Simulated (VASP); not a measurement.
# BaAs2Pd2: does spin-orbit coupling change the cell?

Aim: relax BaAs2Pd2 with and without spin-orbit coupling. The starting structure is a computed structure from the Materials Project. The first relaxation on each setting starts from this cell expanded by 3 % in volume.

Program: VASP 6.6.1. Level of theory: Kohn-Sham DFT with plane waves and PAW; PBEsol and PBEsol + spin-orbit coupling. Results are calculated unless marked as measured.

**1. Starting point**

The structure is tetragonal, space group P4/mmm (No. 123). Conventional cell: a = 4.376 Å, b = 4.376 Å, c = 5.785 Å, α = 90.00°, β = 90.00°, γ = 90.00°. Ba has 8 As at 3.48 Å and 8 Pd at 3.63 Å nearest. Nearest to Pd lie 4 As at 2.55 Å and 4 Pd at 3.09 Å and 4 Ba at 3.63 Å. As has 4 Pd at 2.55 Å and 2 As at 2.60 to 3.19 Å and 4 Ba at 3.48 Å nearest. Farther neighbours are not listed.

Structure file:

```cif
data_structure
_symmetry_space_group_name_H-M 'P 1'
_symmetry_Int_Tables_number 1
_cell_length_a 4.3761
_cell_length_b 4.3761
_cell_length_c 5.7855
_cell_angle_alpha 90.000
_cell_angle_beta 90.000
_cell_angle_gamma 90.000
_cell_volume 110.80
loop_
_atom_site_label
_atom_site_type_symbol
_atom_site_fract_x
_atom_site_fract_y
_atom_site_fract_z
_atom_site_occupancy
Ba1 Ba 0.00000 0.00000 0.00000 1
Pd2 Pd 0.00000 0.50000 0.50000 1
Pd3 Pd 0.50000 0.00000 0.50000 1
As4 As 0.50000 0.50000 0.27529 1
As5 As 0.50000 0.50000 0.72471 1
```

**2. Relaxation without spin-orbit coupling**

This run starts from the cell of an earlier relaxation, which isn't shown; the restart sets up the plane waves anew.

INCAR

```
SYSTEM = BaAs2Pd2
PREC = Accurate
ENCUT = 450
EDIFF = 1E-06
NELM = 100
ISMEAR = 1
SIGMA = 0.15
LREAL = .FALSE.
ALGO = Normal
GGA = PS
NBANDS = 26
LASPH = .TRUE.
LORBIT = 11
LWAVE = .FALSE.
LCHARG = .FALSE.
KPAR = 8
IBRION = 2
NSW = 50
ISIF = 3
EDIFFG = -0.006
```

POSCAR

```
BaAs2Pd2
1.0
    4.3339223985      0.0000000000      0.0000000000
    0.0000000000      4.3339223985      0.0000000000
    0.0000000000      0.0000000000      5.6220293253
Ba Pd As
1 2 2
Direct
    0.0000000000      0.0000000000      0.0000000000
    0.0000000000      0.5000000000      0.5000000000
    0.5000000000      0.0000000000      0.5000000000
    0.5000000000      0.5000000000      0.2584174443
    0.5000000000      0.5000000000      0.7415825557
```

KPOINTS

```
Automatic mesh
0
Gamma
6 6 4
0 0 0
```

Potentials, in the order of the species: Ba_sv, Pd and As (PBE family, release 64).

Run with:

```
$ mpirun -np 8 vasp_std
```

The program printed:

```text
[banner, memory and clock lines left out]
running    8 mpi-ranks, on    1 nodes
 distrk:  each k-point on    1 cores,    8 groups
 distr:  one band on    1 cores,    1 groups

 POSCAR found type information on POSCAR BaPdAs
 POSCAR found :  3 types and       5 ions
|                                                                             |
|           W    W    AA    RRRRR   N    N  II  N    N   GGGG   !!!           |
|           W    W   A  A   R    R  NN   N  II  NN   N  G    G  !!!           |
|           W    W  A    A  R    R  N N  N  II  N N  N  G       !!!           |
|           W WW W  AAAAAA  RRRRR   N  N N  II  N  N N  G  GGG   !            |
|           WW  WW  A    A  R   R   N   NN  II  N   NN  G    G                |
|           W    W  A    A  R    R  N    N  II  N    N   GGGG   !!!           |
|                                                                             |
|     For optimal performance we recommend to set                             |
|       NCORE = 2 up to number-of-cores-per-socket                            |
|     NCORE specifies how many cores store one orbital (NPAR=cpu/NCORE).      |
|     This setting can greatly improve the performance of VASP for DFT.       |
|     The default, NCORE=1 might be grossly inefficient on modern             |
|     multi-core architectures or massively parallel machines. Do your        |
|     Unfortunately you need to use the default for GW and RPA                |
|     calculations (for HF NCORE is supported but not extensively tested      |
|     yet).                                                                   |
|                                                                             |

|                                                                             |
|               ----> ADVICE to this user running VASP <----                  |
|                                                                             |
|     You enforced a specific xc type in the INCAR file but a different       |
|     [... a line on the potential file left out ...]
|     I HOPE YOU KNOW WHAT YOU ARE DOING!                                     |
|                                                                             |

 LDA part: xc-table for (Slater+PW92), standard interpolation
 POSCAR, INCAR and KPOINTS ok, starting setup
 FFT: planning ... GRIDC
 FFT: planning ... GRID_SOFT
 FFT: planning ... GRID
 WAVECAR not read
 entering main loop
       N       E                     dE             d eps       ncg     rms          rms(c)
DAV:   1     0.211610419185E+03    0.21161E+03   -0.17401E+04  1560   0.125E+03
DAV:   2    -0.165898662761E+02   -0.22820E+03   -0.22203E+03  1816   0.260E+02
DAV:   3    -0.286743124882E+02   -0.12084E+02   -0.11947E+02  2044   0.570E+01
DAV:   4    -0.289134766018E+02   -0.23916E+00   -0.23865E+00  2126   0.755E+00
DAV:   5    -0.289188387613E+02   -0.53622E-02   -0.53612E-02  2124   0.924E-01    0.119E+01
DAV:   6    -0.285059802899E+02    0.41286E+00   -0.85249E+00  1834   0.196E+01    0.660E+00
DAV:   7    -0.281312137275E+02    0.37477E+00   -0.15883E+00  1808   0.104E+01    0.390E+00
DAV:   8    -0.281171783639E+02    0.14035E-01   -0.28667E-01  1892   0.275E+00    0.104E+00
DAV:   9    -0.280975169230E+02    0.19661E-01   -0.84113E-02  1800   0.212E+00    0.216E-01
DAV:  10    -0.280976854882E+02   -0.16857E-03   -0.72425E-03  1788   0.372E-01    0.108E-01
DAV:  11    -0.280977013809E+02   -0.15893E-04   -0.42620E-04  2032   0.139E-01    0.437E-02
DAV:  12    -0.280976819792E+02    0.19402E-04   -0.78371E-05  1876   0.689E-02    0.134E-02
DAV:  13    -0.280976833181E+02   -0.13389E-05   -0.96169E-06  1768   0.144E-02    0.662E-03
DAV:  14    -0.280976824787E+02    0.83933E-06   -0.15438E-06  1376   0.601E-03
   1 F= -.28097682E+02 E0= -.28098529E+02  d E =-.280977E+02
 curvature:   0.00 expect dE= 0.000E+00 dE for cont linesearch  0.000E+00
 trial: gam= 0.00000 g(F)=  0.387E-05 g(S)=  0.969E-05 ort = 0.000E+00 (trialstep = 0.100E+01)
 search vector abs. value=  0.136E-04
 bond charge predicted
       N       E                     dE             d eps       ncg     rms          rms(c)
DAV:   1    -0.280977152440E+02   -0.31926E-04   -0.11282E-03  1640   0.214E-01    0.297E-02
DAV:   2    -0.280976974952E+02    0.17749E-04   -0.79838E-05  1910   0.687E-02    0.132E-02
DAV:   3    -0.280976933829E+02    0.41123E-05   -0.11546E-05  1878   0.264E-02    0.731E-03
DAV:   4    -0.280976919315E+02    0.14514E-05   -0.59416E-06  1708   0.131E-02    0.225E-03
DAV:   5    -0.280976920076E+02   -0.76020E-07   -0.28447E-07   882   0.353E-03
   2 F= -.28097692E+02 E0= -.28098568E+02  d E =-.952884E-05
 trial-energy change:   -0.000010  1 .order   -0.000009   -0.000014   -0.000005
 step:   1.6030(harm=  1.6030)  dis= 0.00049  next Energy=   -28.097693 (dE=-0.109E-04)
 reached required accuracy - stopping structural energy minimisation
```

Run time: 11 s. Hardware: 8 MPI ranks of Intel Xeon 6975P-C (Granite Rapids), shared host; peak memory 2 GiB.

Lines that name or quote the potential files are left out of all logs, and their timing lines are given in words.

From OUTCAR (step 2):

```text
ion  position               nearest neighbor table
   1  0.000  0.000  0.000-   4 3.39   5 3.39   4 3.39   5 3.39   4 3.39   5 3.39   4 3.39   5 3.39
                             3 3.55   2 3.55   3 3.55   2 3.55   3 3.55   3 3.55   2 3.55   2 3.55
   2  0.000  0.500  0.500-   4 2.56   5 2.56   4 2.56   5 2.56   3 3.06   3 3.06   3 3.06   3 3.06
                             1 3.55   1 3.55   1 3.55   1 3.55
   3  0.500  0.000  0.500-   4 2.56   5 2.56   4 2.56   5 2.56   2 3.06   2 3.06   2 3.06   2 3.06
                             1 3.55   1 3.55   1 3.55   1 3.55
   4  0.500  0.500  0.258-   2 2.56   3 2.56   3 2.56   2 2.56   5 2.72   5 2.91   1 3.39   1 3.39
                             1 3.39   1 3.39
   5  0.500  0.500  0.742-   2 2.56   3 2.56   3 2.56   2 2.56   4 2.72   4 2.91   1 3.39   1 3.39
                             1 3.39   1 3.39

  LATTYP: Found a simple tetragonal cell.
 ALAT       =     4.3339223985
 C/A-ratio  =     1.2972150418

 Subroutine GETGRP returns: Found 16 space group operations
 (whereof 16 operations were pure point group operations)

The static configuration has the point symmetry D_4h.

 Found     30 irreducible k-points:

   k-points           NKPTS =     30   k-points in BZ     NKDIM =     30   number of bands    NBANDS=     26

   dimension x,y,z NGX =    30 NGY =   30 NGZ =   40
   dimension x,y,z NGXF=    60 NGYF=   60 NGZF=   80

   ENCUT  =  450.0 eV  33.07 Ry    5.75 a.u.   7.50  7.50  9.72*2*pi/ulx,y,z

   NELECT =      40.0000    total number of electrons

 k-points in reciprocal lattice and weights: Automatic mesh
   0.00000000  0.00000000  0.00000000       0.007
   0.16666667  0.00000000  0.00000000       0.028
   0.33333333  0.00000000  0.00000000       0.028
   0.50000000  0.00000000  0.00000000       0.014
   0.16666667  0.16666667  0.00000000       0.028
   0.33333333  0.16666667  0.00000000       0.056
   0.50000000  0.16666667  0.00000000       0.028
   0.33333333  0.33333333  0.00000000       0.028
   0.50000000  0.33333333  0.00000000       0.028
[...]
0.50000000  0.33333333  0.50000000       0.028
   0.50000000  0.50000000  0.50000000       0.007

 average (electrostatic) potential at core
       1 -33.3322       2 -74.2770       3 -74.2770       4 -48.5486       5 -48.5486

 E-fermi :   5.9817

 k-point     1 :       0.0000    0.0000    0.0000
  band No.  band energies     occupation
    ...
     15       3.7993      2.00000
     16       3.7993      2.00000
     17       3.8095      2.00000
     18       4.2067      2.00000
     19       5.1248      2.00000
     20       7.2020     -0.00000
     21       8.4765     -0.00000
     22       8.4765     -0.00000
     23       8.6969     -0.00000
     24      10.2614      0.00000
    ...

 k-point     2 :       0.1667    0.0000    0.0000
  band No.  band energies     occupation
    ...
     15       3.7201      2.00000
     16       3.8025      2.00000
     17       3.8105      2.00000
     18       4.5091      2.00000
     19       5.1798      2.00000
     20       7.4814     -0.00000
     21       7.5880     -0.00000
     22       8.5534     -0.00000
     23       9.0237      0.00000
     24       9.5085      0.00000
    ...

 k-point     3 :       0.3333    0.0000    0.0000
  band No.  band energies     occupation
    ...
     15       3.5428      2.00000
     16       3.7309      2.00000
     17       3.8118      2.00000
     18       4.5051      2.00000
     19       5.0699      2.00000
     20       6.1083     -0.00089
     21       7.5415     -0.00000
     22       8.7552     -0.00000
     23       8.7956     -0.00000
     24       9.3186      0.00000
    ...

  Total       -0.0087133     -0.0087133      0.0039166      0.0000000      0.0000000     -0.0000000
  in kB       -0.1322256     -0.1322256      0.0594347      0.0000000      0.0000000     -0.0000000
  external PRESSURE =      -0.0683388 kB  Pullay stress =       0.0000000 kB

  energy-cutoff  :      450.00
  volume of cell :      105.58
      direct lattice vectors                 reciprocal lattice vectors
     4.333159595  0.000000000  0.000000000     0.230778483 -0.000000000  0.000000000
     0.000000000  4.333159595  0.000000000    -0.000000000  0.230778483  0.000000000
    -0.000000000 -0.000000000  5.623027115    -0.000000000 -0.000000000  0.177840153

 POSITION                                       TOTAL-FORCE (eV/Angst)
 -----------------------------------------------------------------------------------
      0.00000      0.00000      0.00000        -0.000000     -0.000000      0.000000
     -0.00000      2.16658      2.81151         0.000000     -0.000000      0.000000
      2.16658     -0.00000      2.81151        -0.000000     -0.000000      0.000000
      2.16658      2.16658      1.45278         0.000000      0.000000     -0.002189
      2.16658      2.16658      4.17024        -0.000000     -0.000000      0.002189
 -----------------------------------------------------------------------------------
    total drift:                                0.000000     -0.000000     -0.000000

  FREE ENERGIE OF THE ION-ELECTRON SYSTEM (eV)
  ---------------------------------------------------
  free  energy   TOTEN  =       -28.0976920076 eV

  energy  without entropy=      -28.1003192938  energy(sigma->0) =      -28.09856777

 reached required accuracy - stopping structural energy minimisation

 total charge
# of ion       s       p       d       tot
------------------------------------------
    1        2.007   5.587   0.362   7.957
    2        0.437   0.456   8.608   9.501
    3        0.437   0.456   8.608   9.501
    4        1.235   1.462   0.064   2.761
    5        1.235   1.462   0.064   2.761
--------------------------------------------------
tot          5.352   9.424  17.705  32.482

[... 3 further parts left out ...]
```

CONTCAR:

```
BaAs2Pd2
   1.00000000000000
     4.3331595948299677    0.0000000000000000    0.0000000000000000
     0.0000000000000000    4.3331595948299677    0.0000000000000000
    -0.0000000000000000   -0.0000000000000000    5.6230271152555718
  Ba              Pd              As
     1     2     2
Direct
     0.0000000000000000    0.0000000000000000    0.0000000000000000
     0.0000000000000000    0.5000000000000000    0.5000000000000000
     0.5000000000000000    0.0000000000000000    0.5000000000000000
     0.5000000000000000    0.5000000000000000    0.2583630747164556
     0.5000000000000000    0.5000000000000000    0.7416369252835444
```

The run shows no gap at this level; if that holds and bands cross the Fermi level widely, this k-mesh is coarse for it. The PAW data sets were made with PBE, which is usual practice but a small mismatch for other functionals. The run keeps the 16 symmetry operations of its start, so it cannot find a distortion of lower symmetry.

Without spin-orbit coupling the relaxed cell holds 21.116 Å³ an atom, with a = 4.333 Å and c = 5.623 Å.

**3. Relaxation with spin-orbit coupling**

Against step 2 the input has LNONCOLLINEAR = .TRUE., MAGMOM = 0 0 0 0 0 0 0 0 0 0 0 0 0 0 0, GGA_COMPAT = .FALSE. and LSORBIT = .TRUE. (also changed: NBANDS and LMAXMIX). This run starts from the cell of an earlier relaxation, which isn't shown; the restart sets up the plane waves anew.

INCAR: that of step 2 with these lines changed.

```diff
@@ -10,4 +10,9 @@
 GGA = PS
-NBANDS = 26
+LNONCOLLINEAR = .TRUE.
+MAGMOM = 0 0 0 0 0 0 0 0 0 0 0 0 0 0 0
+NBANDS = 52
+GGA_COMPAT = .FALSE.
 LASPH = .TRUE.
+LSORBIT = .TRUE.
+LMAXMIX = 4
 LORBIT = 11
```

POSCAR

```
BaAs2Pd2
1.0
    4.3245479866      0.0000000000      0.0000000000
    0.0000000000      4.3245479866      0.0000000000
    0.0000000000      0.0000000000      5.6735216588
Ba Pd As
1 2 2
Direct
    0.0000000000      0.0000000000      0.0000000000
    0.0000000000      0.5000000000      0.5000000000
    0.5000000000      0.0000000000      0.5000000000
    0.5000000000      0.5000000000      0.2607727707
    0.5000000000      0.5000000000      0.7392272293
```

KPOINTS is that of step 2.

Run with:

```
$ mpirun -np 8 vasp_ncl
```

The program printed:

```text
[banner, memory and clock lines left out]
running    8 mpi-ranks, on    1 nodes
[...]
[... a notice as in an earlier step ...]

 [... a notice as in an earlier step ...]

 LDA part: xc-table for (Slater+PW92), standard interpolation
 POSCAR, INCAR and KPOINTS ok, starting setup
[...]
entering main loop
       N       E                     dE             d eps       ncg     rms          rms(c)
DAV:   1     0.224860812884E+03    0.22486E+03   -0.16837E+04  3120   0.125E+03
DAV:   2    -0.139106400473E+02   -0.23877E+03   -0.22550E+03  3680   0.269E+02
DAV:   3    -0.287999592120E+02   -0.14889E+02   -0.14541E+02  3848   0.636E+01
DAV:   4    -0.292261674287E+02   -0.42621E+00   -0.42451E+00  4408   0.971E+00
[...]
DAV:  12    -0.283852807357E+02   -0.15430E-04   -0.55946E-05  3976   0.574E-02    0.205E-02
DAV:  13    -0.283852762520E+02    0.44837E-05   -0.14038E-05  3520   0.305E-02    0.808E-03
DAV:  14    -0.283852760027E+02    0.24926E-06   -0.33923E-06  3392   0.980E-03
   1 F= -.28385276E+02 E0= -.28385117E+02  d E =-.283853E+02  mag=     0.0000     0.0000     0.0000
[... from here on, the cycles between the ionic steps are left out ...]
   2 F= -.28385282E+02 E0= -.28385132E+02  d E =-.586066E-05  mag=     0.0000     0.0000    -0.0000
   3 F= -.28385283E+02 E0= -.28385132E+02  d E =-.728752E-05  mag=     0.0000    -0.0000    -0.0000
   4 F= -.28385283E+02 E0= -.28385129E+02  d E =-.723066E-05  mag=    -0.0000    -0.0000    -0.0000
[...]
reached required accuracy - stopping structural energy minimisation
```

It took 70 s on 8 MPI ranks; peak memory 3.9 GiB; 7.5 min of CPU time.

OUTCAR, selected parts (step 3):

```text
  Total        0.0140114      0.0140114      0.0002940      0.0000000     -0.0000000      0.0000000
  in kB        0.2116563      0.2116563      0.0044406      0.0000000     -0.0000000      0.0000000
  external PRESSURE =       0.1425844 kB  Pullay stress =       0.0000000 kB

 POSITION                                       TOTAL-FORCE (eV/Angst)
 -----------------------------------------------------------------------------------
      0.00000      0.00000      0.00000         0.000000      0.000000      0.000000
     -0.00000      2.16205      2.83622         0.000000     -0.000000      0.000000
      2.16205     -0.00000      2.83622         0.000000      0.000000      0.000000
      2.16205      2.16205      1.47917         0.000000      0.000000     -0.005663
      2.16205      2.16205      4.19327        -0.000000     -0.000000      0.005663
 -----------------------------------------------------------------------------------
    total drift:                                0.000000     -0.000000      0.000000

  FREE ENERGIE OF THE ION-ELECTRON SYSTEM (eV)
  ---------------------------------------------------
  free  energy   TOTEN  =       -28.3852832334 eV

  energy  without entropy=      -28.3848220293  energy(sigma->0) =      -28.38512950

 magnetization (x)
# of ion       s       p       d       tot
------------------------------------------
    1        0.000   0.000   0.000   0.000
    2        0.000  -0.000   0.000  -0.000
    3        0.000   0.000   0.000   0.000
    4        0.000  -0.000   0.000  -0.000
    5        0.000  -0.000   0.000  -0.000
--------------------------------------------------
tot          0.000  -0.000   0.000  -0.000

 magnetization (y)
# of ion       s       p       d       tot
------------------------------------------
    1        0.000  -0.000   0.000   0.000
    2       -0.000   0.000   0.000   0.000
    3        0.000   0.000   0.000   0.000
    4        0.000   0.000   0.000   0.000
    5        0.000   0.000   0.000   0.000
--------------------------------------------------
tot          0.000   0.000   0.000   0.000

 magnetization (z)
# of ion       s       p       d       tot
------------------------------------------
    1       -0.000   0.000   0.000  -0.000
    2        0.000  -0.000   0.000  -0.000
    3        0.000   0.000   0.000   0.000
    4        0.000   0.000   0.000   0.000
    5        0.000   0.000   0.000   0.000
--------------------------------------------------
tot          0.000   0.000   0.000   0.000

[... 1 part as in an earlier step ...]

[... 3 further parts left out ...]
[key lines of the parts left out:]
E-fermi :   5.9231
```

With spin-orbit coupling the relaxed cell holds 21.212 Å³ an atom, with a = 4.324 Å and c = 5.672 Å.

**4. Comparison**

| run | volume (Å³/atom) | a (Å) | c (Å) | pressure left (GPa) | core minutes |
| --- | --- | --- | --- | --- | --- |
| without spin-orbit coupling | 21.116 | 4.3332 | 5.623 | -0.007 | 13.4 |
| with spin-orbit coupling | 21.212 | 4.3241 | 5.6724 | 0.014 | 57.1 |

Core minutes are wall time times ranks, summed over the relaxations behind a row (those for a bulk modulus apart), on shared hosts.

**5. What came out**

```yaml
volume_without_spin_orbit_coupling: 21.116 Å³/atom
volume_with_spin_orbit_coupling: 21.212 Å³/atom
```

The run with spin-orbit coupling gives a volume +0.46 % from the one without (a -0.21 % and c +0.88 %). The relaxations stop with -0.007 and 0.014 GPa left; at a bulk modulus of 50 GPa, to name a scale, that difference alone shifts the volume by 0.04 %. The k mesh isn't tested here. GGA_COMPAT also differs between the two. Further runs on this material are not shown.

[Lines on the potential files, build, host, timing and source positions are cut from VASP's logs without a mark.]

[Logs are printed without paths, hosts, clocks, repeated set-up lines and the standing remarks that a program may print on its own settings, such as how far it seeks lower states.]

[Hosts, paths, dates, database ids (printed as entryN), source tags and the programs' standing remarks are cut or masked in the printed files.]
